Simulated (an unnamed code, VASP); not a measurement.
# HfO2 (P2_1/c): VASP beside the unnamed code, part 2 of 2

One calculation is typed for both programs; each brings its own data sets. How far apart do they land? The cell is taken from a series of runs on this material, whose earlier steps may have relaxed, scaled, displaced or heated it; both programs get it as it stands.

VASP 6.6.1 and the unnamed code.

So far: Starting point; VASP: single point, r2SCAN.

**3. The unnamed code: single point, r2SCAN**

Level of this step: the unnamed code beside VASP: Kohn-Sham DFT, plane waves, r2SCAN (unnamed code).

The unnamed code runs on its PAW soft_1 files.

The same cell, functional, mesh and smearing now go to the unnamed code.

Contents of input.yaml:

```yaml
crystal:
  lattice:
    - [5.1147252449, 0.0, 0.0043909604]
    - [0.0, 5.1813143374, 0.0]
    - [-0.8752188019, 0.0, 5.2238375711]
  atoms:
    - { symbol: Hf, position: [0.2761773402, 0.4581728398, 0.7082614198] }
    - { symbol: Hf, position: [0.7238226603, 0.9581728395, 0.7917385798] }
    - { symbol: Hf, position: [0.7238226601, 0.5418271597, 0.2917385799] }
    - { symbol: Hf, position: [0.2761773401, 0.04182716, 0.2082614199] }
    - { symbol: O, position: [0.4479969703, 0.7423715696, 0.9784219198] }
    - { symbol: O, position: [0.5520030302, 0.2423715699, 0.5215780799] }
    - { symbol: O, position: [0.55200303, 0.2576284299, 0.02157808] }
    - { symbol: O, position: [0.4479969702, 0.7576284296, 0.4784219199] }
    - { symbol: O, position: [0.0699426701, 0.3334753598, 0.3442632199] }
    - { symbol: O, position: [0.9300573301, 0.8334753596, 0.1557367799] }
    - { symbol: O, position: [0.9300573302, 0.6665246397, 0.6557367798] }
    - { symbol: O, position: [0.0699426703, 0.1665246399, 0.8442632198] }
basis:
  ecutwfc: 500.0
  ecutrho_ratio: 4
  xc_grid: 2
  fft_grid_basis: typed
  precision: f64
hamiltonian:
  xc: r2scan
  pseudopotentials:
    kind: paw
    paw: { folder: soft_1, O: "soft_1/O.paw", Hf: "soft_1/Hf.paw" }
scf:
  max_iter: 80
  self_checks: high
  occupations: { method: fermi_dirac, width: 0.01 }
kpoints:
  mp_grid: { grid: [6, 6, 6] }
  band_path: { path: [VBM, CBM], npoints: 1 }
checkpoint:
  write: "../edges.point.run"
  compress: false
  write_wavefunctions: true
  write_every: 100000
```

Started as:

```console
$ dft run input.yaml --threads 32 --pin off --max-ram 56524MiB --backend cuda --events-out ev --progress --plain --runs-dir out --max-vram 78GiB
```

Numbers of over 12 decimals in the logs are rounded to 6 here.

What it wrote:

```text
Engine: dft, aarch64-unknown-linux-gnu
Pseudopotentials: kind: paw
Pseudopotential: Hf, paw, valence charge 26, recommended cutoff 500 eV (meta_gga), soft_1/Hf.paw
Pseudopotential: O, paw, valence charge 6, recommended cutoff 500 eV (meta_gga), soft_1/O.paw
Functional definition: r2SCAN
  parameter k0 = 0.174
  parameter k1 = 0.065
  parameter a1 = 4.9479
  exchange = r2scan_x(k0 = k0, k1 = k1, a1 = a1)
  correlation = r2scan_c
[...]
Crystal: 12 atoms, lattice volume = 138.457 Å³
Basis set: ecut = 500 eV, 3535 PW (Γ), exchange–correlation on 80×80×80 points (8 copies of the dense FFT grid, shifted against one another)
Bands: 92, of which v1, the nominal top of the filled ones, is band 76 counted from 1 (75 counted from 0)
Symmetry: 4 space group operations
Space group: P21/c (ITA 14), of the structure as read, at distance tolerance 5.2e-5 Å
k-points: 80 of 216
Non-local potential: Hf, projectors of the file, l = 0: 3, l = 1: 2, l = 2: 2, l = 3: 3
Non-local potential: O, projectors of the file, l = 0: 2, l = 1: 2, l = 2: 1
PAW form: soft (Blöchl's): semilocal exchange-correlation on the pseudo side does not see the compensation charge
PAW frozen core: Hf, regenerated for the run's functional (the file was generated under x = pbe(κ = 0.804, μ = 0.219515), c = pbe(β = 0.066725))
PAW frozen core: O, regenerated for the run's functional (the file was generated under x = pbe(κ = 0.804, μ = 0.219515), c = pbe(β = 0.066725))
PAW one-centre angular grid: Hf, 974 points (default); XC on 224 Gauss nodes
PAW one-centre angular grid: O, 302 points (default); XC on 160 Gauss nodes
Initial density: superposition of atomic densities (chi_scale 0.1, normalization cell, long waves kept (reshape's long-wave potential 0.02 eV rms))
Initial wavefunctions: pseudopotential atomic-orbital guess
[...]
Functional: x = r2scan, c = r2scan; τ floored in thin density (d = 2e-4 eV/Å³)
SCF iter   1: F=—  HF=-67509.801061 eV  |F-HF|=—  |Δ(HF+E_count)|=         —  Δρ=8.88e-2  dr2=8.45e0  dr2_τ=6.46e-1  ethr=3.10e-3  ⟨swp⟩=5.7  Hψ=22769  notcnv=0  defer=240
preconditioner: auto → Resta (q_TF=auto, 2.771 Å⁻¹)  ε∞=4.5  [insulator: Δε(μ)=3.752 eV  Ē_g=20.180 eV  σ=0.010 eV  W_gap=1.00  n_scr=52 (ndim 8)  ℏωp=37.9 eV  f_vac=0.008  D(μ)=0.00/eV (n_scr^D=0)  ε∞_Penn≈4.5]
SCF iter   2: F=—  HF=-67508.849591 eV  |F-HF|=—  |Δ(HF+E_count)|=   9.51e-1  Δρ=4.45e-2  dr2=2.36e0  dr2_τ=1.63e-1  ethr=3.10e-3  ⟨swp⟩=2.1  Hψ=15047  notcnv=0  defer=802
SCF iter   3: F=—  HF=-67508.784114 eV  |F-HF|=—  |Δ(HF+E_count)|=   6.55e-2  Δρ=2.26e-2  dr2=6.01e-1  dr2_τ=6.58e-2  ethr=1.55e-3  ⟨swp⟩=2.0  Hψ=11836  notcnv=0  defer=802
SCF iter   4: F=—  HF=-67508.613851 eV  |F-HF|=—  |Δ(HF+E_count)|=   1.70e-1  Δρ=7.29e-3  dr2=5.30e-2  dr2_τ=3.64e-3  ethr=3.95e-4  ⟨swp⟩=3.0  Hψ=13589  notcnv=0  defer=802
SCF iter   5: F=—  HF=-67508.637387 eV  |F-HF|=—  |Δ(HF+E_count)|=   2.35e-2  Δρ=3.25e-3  dr2=1.38e-2  dr2_τ=2.03e-3  ethr=3.49e-5  ⟨swp⟩=2.0  Hψ=13113  notcnv=0  defer=802
SCF iter   6: F=—  HF=-67508.634097 eV  |F-HF|=—  |Δ(HF+E_count)|=   3.29e-3  Δρ=6.12e-4  dr2=6.14e-4  dr2_τ=6.10e-5  ethr=9.05e-6  ⟨swp⟩=2.1  Hψ=12481  notcnv=0  defer=802
[...]
SCF iter   9: F=—  HF=-67508.634751 eV  |F-HF|=—  |Δ(HF+E_count)|=   5.60e-6  Δρ=5.81e-5  dr2=5.05e-6  dr2_τ=4.01e-7  ethr=2.09e-8  ⟨swp⟩=2.0  Hψ=11343  notcnv=0  defer=802
SCF iter  10: F=—  HF=-67508.634752 eV  |F-HF|=—  |Δ(HF+E_count)|=   5.76e-7  Δρ=1.09e-5  dr2=1.38e-7  dr2_τ=2.25e-8  ethr=3.32e-9  ⟨swp⟩=2.0  Hψ=12630  notcnv=0  defer=802
SCF iter  11: F=-67508.634752 eV  HF=-67508.634752 eV  |F-HF|=1.75e-10  |Δ(HF+E_count)|=   6.10e-8  Δρ=2.83e-6  dr2=8.47e-9  dr2_τ=1.10e-9  ethr=6.58e-11  ⟨swp⟩=10.1  Hψ=22798  notcnv=0
SCF 1 converged in 11 iterations: F = -67508.634752 eV  dr2 = 8.47e-9
  greatest PAW one-centre occupation: 0.999 electrons in one spin orbital (limit 2), on the Hf atom at site 3 (counted from 0), in its partial waves of l = 3
[...]
NSCF: frozen V_eff on 80 k-points, pencils in batches of 32, up to order 368
the band table was solved once the SCF had ended and its energy, with any forces and stress, was formed, with the checks that follow a solve (26769 applications of the Hamiltonian). They found nothing against the state; the energy, forces and stress were not computed again (output.eigenvalues in the input reference)
concurrent solve slots: 27 of 32 are kept, ahead of what memory takes: no pass of the eigensolver takes more rounds on 27
[...]
NSCF: frozen V_eff on 80 k-points
concurrent solve slots: 27 of 32 are kept, ahead of what memory takes: no pass of the eigensolver takes more rounds on 27
[...]
NSCF: frozen V_eff on 80 k-points
concurrent solve slots: 27 of 32 are kept, ahead of what memory takes: no pass of the eigensolver takes more rounds on 27
[...]
NSCF: frozen V_eff on 80 k-points
concurrent solve slots: 27 of 32 are kept, ahead of what memory takes: no pass of the eigensolver takes more rounds on 27
[...]
NSCF: frozen V_eff on 80 k-points
[...]
NSCF: frozen V_eff on 4 k-points
[...]
NSCF: frozen V_eff on 16 k-points
[...]
NSCF: frozen V_eff on 27 k-points
[...]
NSCF: frozen V_eff on 19 k-points
[...]
NSCF: frozen V_eff on 12 k-points
[...]
NSCF: frozen V_eff on 5 k-points
[...]
NSCF: frozen V_eff on 2 k-points
SCF converged after 11 iterations
Free energy (F): -67508.634752 eV
Harris-Foulkes:  -67508.634752 eV  (|F-HF|=1.75e-10)
Internal energy: -67508.634752 eV  (E = F + TS)
E sigma→0 (E₀):  -67508.634752 eV
Fermi energy:    14.892705 eV
--- Per-component energies (eV) ---
  E_band       = -281.802942
  E_kinetic    = 2982.557865
  E_local      = -29581.008809  (includes V_loc(G=0)·N_el)
  E_nonlocal   = 659.179905
  E_hartree    = 14063.597326
  E_xc         = -1578.985263
  E_vxc        = -1943.338386  (∫ρ·V_xc dr)
  E_paw        = -32213.064283  (= ΣΔE_a)
  E_vpaw       = -633.926494  (= ΣTr[D̂ρ^β])
  E_aug_tail   = 0.002523  (compensation charges beyond the density's cutoff)
  E_vtau       = 107.544849  (kinetic-family band-sum trace: ∫τ·v_τ [+ j·A + Jᵃ·Aᵃ] dr)
  E_ewald      = -21841.944704
  E_core_change = 1.030687  (= ΣΔE_core)
  E_smearing   = -0.000000  (= −TS)
  E_closure    = -0.000000  (closes the sum)
  Σ components = -67508.634752   (vs F -67508.634752, Δ=0.00e0)
--- Band table (eV; the first three rows and the last of 80) ---
  k-point 0: bands = ["-49.3751", "-49.3545", "-49.3513", "-49.3506", "-17.7686", "-17.7372", "-17.7138", "-17.5115", "-17.4375", "-17.3946", "-17.3708", "-17.3320", "-17.3004", "-17.2992", "-17.2436", "-17.1907", "-6.5005", "-5.2042", "-5.0430", "-5.0304", "-4.5199", "-4.5073", "-4.3718", "-4.2766", "2.2888", "2.3003", "2.3031", "2.3032", "2.3101", "2.3123", "2.3224", "2.3225", "2.3254", "2.3275", "2.3301", "2.3333" [...]
  k-point 1: bands = ["-49.3737", "-49.3555", "-49.3513", "-49.3509", "-17.7500", "-17.7080", "-17.6994", "-17.5303", "-17.4590", "-17.3843", "-17.3686", "-17.3480", "-17.3025", "-17.2920", "-17.2481", "-17.2183", "-6.3925", "-5.1757", "-5.0791", "-5.0213", "-4.5972", "-4.4969", "-4.4166", "-4.2918", "2.2881", "2.2985", "2.3008", "2.3053", "2.3083", "2.3128", "2.3230", "2.3239", "2.3260", "2.3286", "2.3295", "2.3307" [...]
  k-point 2: bands = ["-49.3697", "-49.3591", "-49.3514", "-49.3513", "-17.6971", "-17.6624", "-17.6325", "-17.5623", "-17.5284", "-17.4048", "-17.3538", "-17.3525", "-17.3148", "-17.2861", "-17.2714", "-17.2596", "-6.0958", "-5.2922", "-5.1036", "-5.0139", "-4.6252", "-4.5120", "-4.5105", "-4.3524", "2.2869", "2.2917", "2.3041", "2.3062", "2.3079", "2.3154", "2.3180", "2.3227", "2.3260", "2.3288", "2.3296", "2.3326" [...]
  k-point 79: bands = ["-49.3609", "-49.3609", "-49.3548", "-49.3548", "-17.7424", "-17.7424", "-17.7130", "-17.7130", "-17.3697", "-17.3697", "-17.3015", "-17.3015", "-17.2976", "-17.2976", "-17.2350", "-17.2350", "-5.6346", "-5.6346", "-5.3216", "-5.3216", "-4.4219", "-4.4219", "-4.3744", "-4.3744", "2.2983", "2.2983", "2.3060", "2.3060", "2.3140", "2.3140", "2.3163", "2.3163", "2.3320", "2.3320", "2.3324", "2.3324 [...]
```

The job ended after 6.3 s (1 × NVIDIA GB200 (shared by up to 2 runs) with 32 threads of Arm Neoverse V2, shared host; peak memory 1.5 GiB).

Reading the cycles: dr2 is the Hartree energy of the density residual (eV), the measure of convergence; HF is the Harris–Foulkes estimate of the energy, which meets the free energy F at convergence.

**4. Side by side**

Known differences besides the potentials themselves: VASP keeps PBE cores, the unnamed code makes them for the functional; the data sets hold 152 valence electrons in the unnamed code (on its PAW soft_1 files) and 88 in VASP; the cutoff is 500 eV in the unnamed code and 580 eV in VASP. Total energies have different zeros and are not compared.

The two programs side by side:

| quantity | unnamed code | VASP | difference |
| --- | --- | --- | --- |
| gap on the k mesh (eV) | 4.596 | 4.551 | +0.044 |

A gap on the mesh is an upper bound, since the band edges may lie between its points; neither run holds spin-orbit coupling, which can move the band edges of a compound of Hf.

**5. Results**

| Item | Value |
| --- | --- |
| difference in gap on the k mesh (single point, r2SCAN) | 0.044 eV |

What this shows: The difference in gap on the k mesh is 0.044 eV (single point, r2SCAN), within the 0.08 eV picked in this series as the mark of a large difference. The data sets hold unlike numbers of valence electrons (152 in the unnamed code and 88 in VASP), so part of the differences may come from the potentials. Such differences can come from data sets, numerical settings and the points named under the comparisons, not from the functional's error against experiment.

[Lines on the potential files, build, host, timing and source positions are cut from VASP's logs without a mark.]

[Logs are printed without paths, hosts, clocks, repeated set-up lines and the standing remarks that a program may print on its own settings, such as how far it seeks lower states.]

[Hosts, paths, dates, database ids (printed as entryN), source tags and the programs' standing remarks are cut or masked in the printed files.]

[VASP runs that did not converge can be left out without a line of their own.]
